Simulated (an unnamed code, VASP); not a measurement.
**TeO2 (P4_12_12): VASP beside the unnamed code**

One calculation is typed for both programs; each brings its own data sets. How far apart do they land? The two relaxations start from unlike cells of this crystal (the structure described is the unnamed code's start), so only their ends are compared.

Method: plane waves, with VASP 6.6.1 beside it; LDA, in the unnamed code.

## 1. The starting structure

The structure is tetragonal, space group P4_12_12 (No. 92). Conventional cell: a = 4.833 Å, b = 4.833 Å, c = 7.651 Å, α = 90.00°, β = 90.00°, γ = 90.00°. Nearest to Te lie 4 O at 1.89 to 2.12 Å. O has 2 Te at 1.89 to 2.12 Å nearest. Farther neighbours and most contacts between anions are not listed.

Coordinates:

```cif
data_structure
_symmetry_space_group_name_H-M 'P4_12_12'
_symmetry_Int_Tables_number 92
_cell_length_a 4.8326
_cell_length_b 4.8326
_cell_length_c 7.6513
_cell_angle_alpha 90.000
_cell_angle_beta 90.000
_cell_angle_gamma 90.000
_cell_volume 178.69
loop_
_atom_site_label
_atom_site_type_symbol
_atom_site_symmetry_multiplicity
_atom_site_Wyckoff_symbol
_atom_site_fract_x
_atom_site_fract_y
_atom_site_fract_z
_atom_site_occupancy
Te1 Te 4 a 0.47227 0.47227 0.50000 1
O1 O 8 b 0.23979 0.36074 0.31512 1
```

## 2. VASP: relaxation of cell and atoms, LDA

The relaxed volume is the usual yardstick between codes: in a stiff, nearly cubic crystal its relative difference is about their pressure difference at one cell divided by the bulk modulus.

Lines of VASP's logs that name or quote its potential files are left out.

Contents of INCAR:

```
SYSTEM = TeO2
PREC = Accurate
ENCUT = 600
EDIFF = 1E-07
NELM = 120
ISMEAR = 0
SIGMA = 0.01
LREAL = .FALSE.
ALGO = Normal
GGA = CA
NBANDS = 48
LORBIT = 11
LWAVE = .FALSE.
LCHARG = .FALSE.
ISIF = 3
IBRION = 2
NSW = 80
EDIFFG = -0.005
LASPH = .TRUE.
GGA_COMPAT = .FALSE.
NELMIN = 4
EFERMI = MIDGAP
KPAR = 2
```

Contents of POSCAR:

```
TeO2
1.0
    4.7251438440      0.0000000000      0.0000000000
    0.0000000000      4.7251438440      0.0000000000
    0.0000000000      0.0000000000      7.3549452364
Te O
4 8
Direct
    0.9898762886      0.9898762886      0.5000000653
    0.5101238148      0.4898761852      0.7499999673
    0.4898761852      0.5101238148      0.2500000327
    0.0101239183      0.0101239183      0.0000000000
    0.7522872878      0.8606124542      0.3061730866
    0.2477129191      0.1393875458      0.8061730212
    0.8606124542      0.7522872878      0.6938270441
    0.3606125576      0.7477128156      0.0561730539
    0.1393875458      0.2477129191      0.1938269788
    0.2522871844      0.6393876493      0.4438270115
    0.7477128156      0.3606125576      0.9438269461
    0.6393876493      0.2522871844      0.5561729885
```

Contents of KPOINTS:

```
Automatic mesh
0
Gamma
6 6 4
0 0 0
```

Potentials, in the order of the species: Te and O (LDA family, release 64).

Run with:

```console
> mpirun -np 2 vasp_std
```

Numbers of over 12 decimals in the logs are rounded to 6 here.

The program printed:

```text
[banner, memory and clock lines left out]
running    2 mpi-ranks, on    1 nodes
 distrk:  each k-point on    1 cores,    2 groups
 distr:  one band on    1 cores,    1 groups

 POSCAR found type information on POSCAR TeO
 POSCAR found :  2 types and      12 ions
 LDA part: xc-table for (Slater(with rela. corr.)+CA(PZ))
 , standard interpolation
 POSCAR, INCAR and KPOINTS ok, starting setup
 FFT: planning ... GRIDC
 FFT: planning ... GRID_SOFT
 FFT: planning ... GRID
 WAVECAR not read
 entering main loop
       N       E                     dE             d eps       ncg     rms          rms(c)
DAV:   1     0.480509386993E+03    0.48051E+03   -0.39063E+04  2880   0.155E+03
DAV:   2    -0.481679545078E+02   -0.52868E+03   -0.51299E+03  3680   0.302E+02
DAV:   3    -0.877114104108E+02   -0.39543E+02   -0.39024E+02  3400   0.877E+01
DAV:   4    -0.883789958808E+02   -0.66759E+00   -0.66433E+00  3384   0.121E+01
DAV:   5    -0.883880895685E+02   -0.90937E-02   -0.90917E-02  3352   0.141E+00    0.536E+01
DAV:   6    -0.741226419669E+02    0.14265E+02   -0.58027E+01  2968   0.380E+01    0.265E+01
DAV:   7    -0.739307792925E+02    0.19186E+00   -0.60059E+00  3128   0.108E+01    0.255E+01
DAV:   8    -0.738536374106E+02    0.77142E-01   -0.31276E-01  3440   0.289E+00    0.161E+01
DAV:   9    -0.738153801660E+02    0.38257E-01   -0.17042E-01  3384   0.204E+00    0.213E+00
DAV:  10    -0.738064873855E+02    0.88928E-02   -0.27848E-02  3312   0.851E-01    0.356E+00
DAV:  11    -0.738058815787E+02    0.60581E-03   -0.39921E-03  3000   0.265E-01    0.991E-01
DAV:  12    -0.738058822511E+02   -0.67245E-06   -0.15029E-04  3520   0.604E-02    0.416E-01
DAV:  13    -0.738057333074E+02    0.14894E-03   -0.37868E-04  2984   0.974E-02    0.131E-01
DAV:  14    -0.738057363590E+02   -0.30516E-05   -0.43958E-05  3288   0.268E-02    0.128E-01
DAV:  15    -0.738057378577E+02   -0.14986E-05   -0.12201E-05  3184   0.172E-02    0.124E-01
DAV:  16    -0.738057365915E+02    0.12661E-05   -0.15945E-06  2928   0.693E-03    0.654E-02
DAV:  17    -0.738057362182E+02    0.37333E-06   -0.81236E-07  2832   0.382E-03    0.265E-02
DAV:  18    -0.738057361446E+02    0.73636E-07   -0.15491E-07  1456   0.181E-03
   1 F= -.73805736E+02 E0= -.73805736E+02  d E =-.738057E+02
[...]
2 F= -.73805727E+02 E0= -.73805727E+02  d E =0.950491E-05
[...]
3 F= -.73805747E+02 E0= -.73805747E+02  d E =-.112071E-04
[...]
4 F= -.73805747E+02 E0= -.73805747E+02  d E =-.111668E-04
 curvature:  -0.20 expect dE=-0.193E-05 dE for cont linesearch -0.294E-08
 trial: gam= 0.16589 g(F)=  0.886E-05 g(S)=  0.819E-06 ort = 0.884E-06 (trialstep = 0.880E+00)
 search vector abs. value=  0.114E-04
 bond charge predicted
       N       E                     dE             d eps       ncg     rms          rms(c)
DAV:   1    -0.738057659209E+02   -0.18608E-04   -0.10163E-03  2880   0.165E-01    0.308E-02
DAV:   2    -0.738057556022E+02    0.10319E-04   -0.59581E-05  2920   0.389E-02    0.144E-02
DAV:   3    -0.738057548074E+02    0.79479E-06   -0.30095E-06  3408   0.827E-03    0.418E-03
DAV:   4    -0.738057543589E+02    0.44856E-06   -0.45862E-07  2544   0.322E-03    0.296E-03
DAV:   5    -0.738057542245E+02    0.13434E-06   -0.36043E-07  2672   0.248E-03    0.688E-03
DAV:   6    -0.738057542262E+02   -0.16726E-08   -0.41144E-08  1440   0.958E-04
   5 F= -.73805754E+02 E0= -.73805754E+02  d E =-.691479E-05
 trial-energy change:   -0.000007  1 .order   -0.000007   -0.000009   -0.000005
 step:   2.0364(harm=  2.0364)  dis= 0.00036  next Energy=   -73.805757 (dE=-0.100E-04)
 reached required accuracy - stopping structural energy minimisation
```

OUTCAR, selected parts (step 2):

```text
ion  position               nearest neighbor table
   1  0.990  0.990  0.500-   5 1.91   7 1.91  12 2.11  10 2.11   6 2.66   9 2.66   4 3.68   4 3.68

  LATTYP: Found a simple tetragonal cell.
 ALAT       =     4.7251438440
 C/A-ratio  =     1.5565547800

 Subroutine GETGRP returns: Found  8 space group operations
 (whereof  2 operations were pure point group operations)

The static configuration has the point symmetry C_2 .
 The point group associated with its full space group is D_4 .

 Found     30 irreducible k-points:

   k-points           NKPTS =     30   k-points in BZ     NKDIM =     30   number of bands    NBANDS=     48

   dimension x,y,z NGX =    40 NGY =   40 NGZ =   60
   dimension x,y,z NGXF=    80 NGYF=   80 NGZF=  120

   ENCUT  =  600.0 eV  44.10 Ry    6.64 a.u.   9.44  9.44 14.69*2*pi/ulx,y,z

   NELECT =      72.0000    total number of electrons

 k-points in reciprocal lattice and weights: Automatic mesh
   0.00000000  0.00000000  0.00000000       0.007
   0.16666667  0.00000000  0.00000000       0.028
   0.33333333  0.00000000  0.00000000       0.028
   0.50000000  0.00000000  0.00000000       0.014
   0.16666667  0.16666667  0.00000000       0.028
   0.33333333  0.16666667  0.00000000       0.056
   0.50000000  0.16666667  0.00000000       0.028
   0.33333333  0.33333333  0.00000000       0.028
   0.50000000  0.33333333  0.00000000       0.028
[...]
0.50000000  0.33333333  0.50000000       0.028
   0.50000000  0.50000000  0.50000000       0.007

 average (electrostatic) potential at core
       1 -90.1441       2 -90.1441       3 -90.1441       4 -90.1441       5 -69.6806
       6 -69.6806       7 -69.6806       8 -69.6806       9 -69.6806      10 -69.6806
      11 -69.6806      12 -69.6806

 E-fermi :   7.1075

 k-point     1 :       0.0000    0.0000    0.0000
  band No.  band energies     occupation
    ...
     32       4.2786      2.00000
     33       4.4808      2.00000
     34       4.4808      2.00000
     35       4.8681      2.00000
     36       5.0845      2.00000
     37       8.7996      0.00000
     38       9.8821      0.00000
     39       9.8821      0.00000
     40      10.3805      0.00000
     41      11.0234      0.00000
    ...

 k-point     2 :       0.1667    0.0000    0.0000
  band No.  band energies     occupation
    ...
     32       4.2956      2.00000
     33       4.5691      2.00000
     34       4.6913      2.00000
     35       4.9255      2.00000
     36       5.2931      2.00000
     37       8.7994      0.00000
     38       9.7873      0.00000
     39       9.8257      0.00000
     40      10.1696      0.00000
     41      10.9977      0.00000
    ...

 k-point     3 :       0.3333    0.0000    0.0000
  band No.  band energies     occupation
    ...
     32       4.3587      2.00000
     33       4.6618      2.00000
     34       5.0363      2.00000
     35       5.1548      2.00000
     36       5.5664      2.00000
     37       8.9025      0.00000
     38       9.3636      0.00000
     39       9.5825      0.00000
     40      10.2744      0.00000
     41      10.9945      0.00000
    ...

  Total        0.0077455      0.0077455      0.0068721     -0.0000000     -0.0000000      0.0000000
  in kB        0.0755343      0.0755343      0.0670167     -0.0000000     -0.0000000      0.0000000
  external PRESSURE =       0.0726951 kB  Pullay stress =       0.0000000 kB

  energy-cutoff  :      600.00
  volume of cell :      164.29
      direct lattice vectors                 reciprocal lattice vectors
     4.725958815 -0.000000000  0.000000000     0.211597274 -0.000000000 -0.000000000
     0.000000000  4.725958815  0.000000000     0.000000000  0.211597274  0.000000000
     0.000000000 -0.000000000  7.355911754    -0.000000000  0.000000000  0.135945078

 POSITION                                       TOTAL-FORCE (eV/Angst)
 -----------------------------------------------------------------------------------
      4.67799      4.67799      3.67796        -0.002351     -0.002351     -0.000000
      2.41095      2.31501      5.51693         0.002351     -0.002351     -0.000000
      2.31501      2.41095      1.83898        -0.002351      0.002351     -0.000000
      0.04797      0.04797      0.00000         0.002351      0.002351     -0.000000
      3.55532      4.06718      2.25229        -0.000260     -0.001587      0.000750
      1.17064      0.65878      5.93024         0.000260      0.001587      0.000750
      4.06718      3.55532      5.10363        -0.001587     -0.000260     -0.000750
      1.70420      3.53361      0.41331        -0.001587      0.000260      0.000750
      0.65878      1.17064      1.42567         0.001587      0.000260     -0.000750
      1.19234      3.02176      3.26465        -0.000260      0.001587     -0.000750
      3.53361      1.70420      6.94260         0.000260     -0.001587     -0.000750
      3.02176      1.19234      4.09126         0.001587     -0.000260      0.000750
 -----------------------------------------------------------------------------------
    total drift:                                0.002801      0.003756     -0.001241

  FREE ENERGIE OF THE ION-ELECTRON SYSTEM (eV)
  ---------------------------------------------------
  free  energy   TOTEN  =       -73.8057542262 eV

  energy  without entropy=      -73.8057542262  energy(sigma->0) =      -73.80575423

 reached required accuracy - stopping structural energy minimisation

 total charge
# of ion       s       p       d       tot
------------------------------------------
    1        1.481   1.433   0.267   3.181
    2        1.481   1.433   0.267   3.181
    3        1.481   1.433   0.267   3.181
    4        1.481   1.433   0.267   3.181
    5        1.568   3.448   0.000   5.016
    6        1.568   3.448   0.000   5.016
    7        1.568   3.448   0.000   5.016
    8        1.568   3.448   0.000   5.016
    9        1.568   3.448   0.000   5.016
   10        1.568   3.448   0.000   5.016
   11        1.568   3.448   0.000   5.016
   12        1.568   3.448   0.000   5.016
--------------------------------------------------
tot         18.465  33.316   1.070  52.851

[... 3 further parts left out ...]
```

CONTCAR:

```
TeO2
   1.00000000000000
     4.7259588152396370   -0.0000000000000000    0.0000000000000000
     0.0000000000000000    4.7259588152396370    0.0000000000000000
     0.0000000000000000   -0.0000000000000000    7.3559117540655858
  Te              O
     4     8
Direct
     0.9898493993413254    0.9898493993413254    0.5000000653000001
     0.5101507040586725    0.4898492959413275    0.7499999672999991
     0.4898492959413275    0.5101507040586725    0.2500000327000009
     0.0101508075586793    0.0101508075586793    0.0000000000000000
     0.7522968941204626    0.8606048098781461    0.3061870901084010
     0.2477033127795420    0.1393951901218538    0.8061870247084062
     0.8606048098781461    0.7522968941204626    0.6938130405915939
     0.3606049132781441    0.7477032092795424    0.0561870574084001
     0.1393951901218538    0.2477033127795420    0.1938129752915937
     0.2522967907204578    0.6393952936218535    0.4438130079915947
     0.7477032092795424    0.3606049132781441    0.9438129425916000
     0.6393952936218535    0.2522967907204578    0.5561869920084053
```

The run keeps the 8 symmetry operations of its start, so it cannot find a distortion of lower symmetry.

[end of part 1 of 2]

[Lines on the potential files, build, host, timing and source positions are cut from VASP's logs without a mark.]

[Logs are printed without paths, hosts, clocks, repeated set-up lines and the standing remarks that a program may print on its own settings, such as how far it seeks lower states.]

[Hosts, paths, dates, database ids (printed as entryN), source tags and the programs' standing remarks are cut or masked in the printed files.]

[VASP runs that did not converge can be left out without a line of their own.]
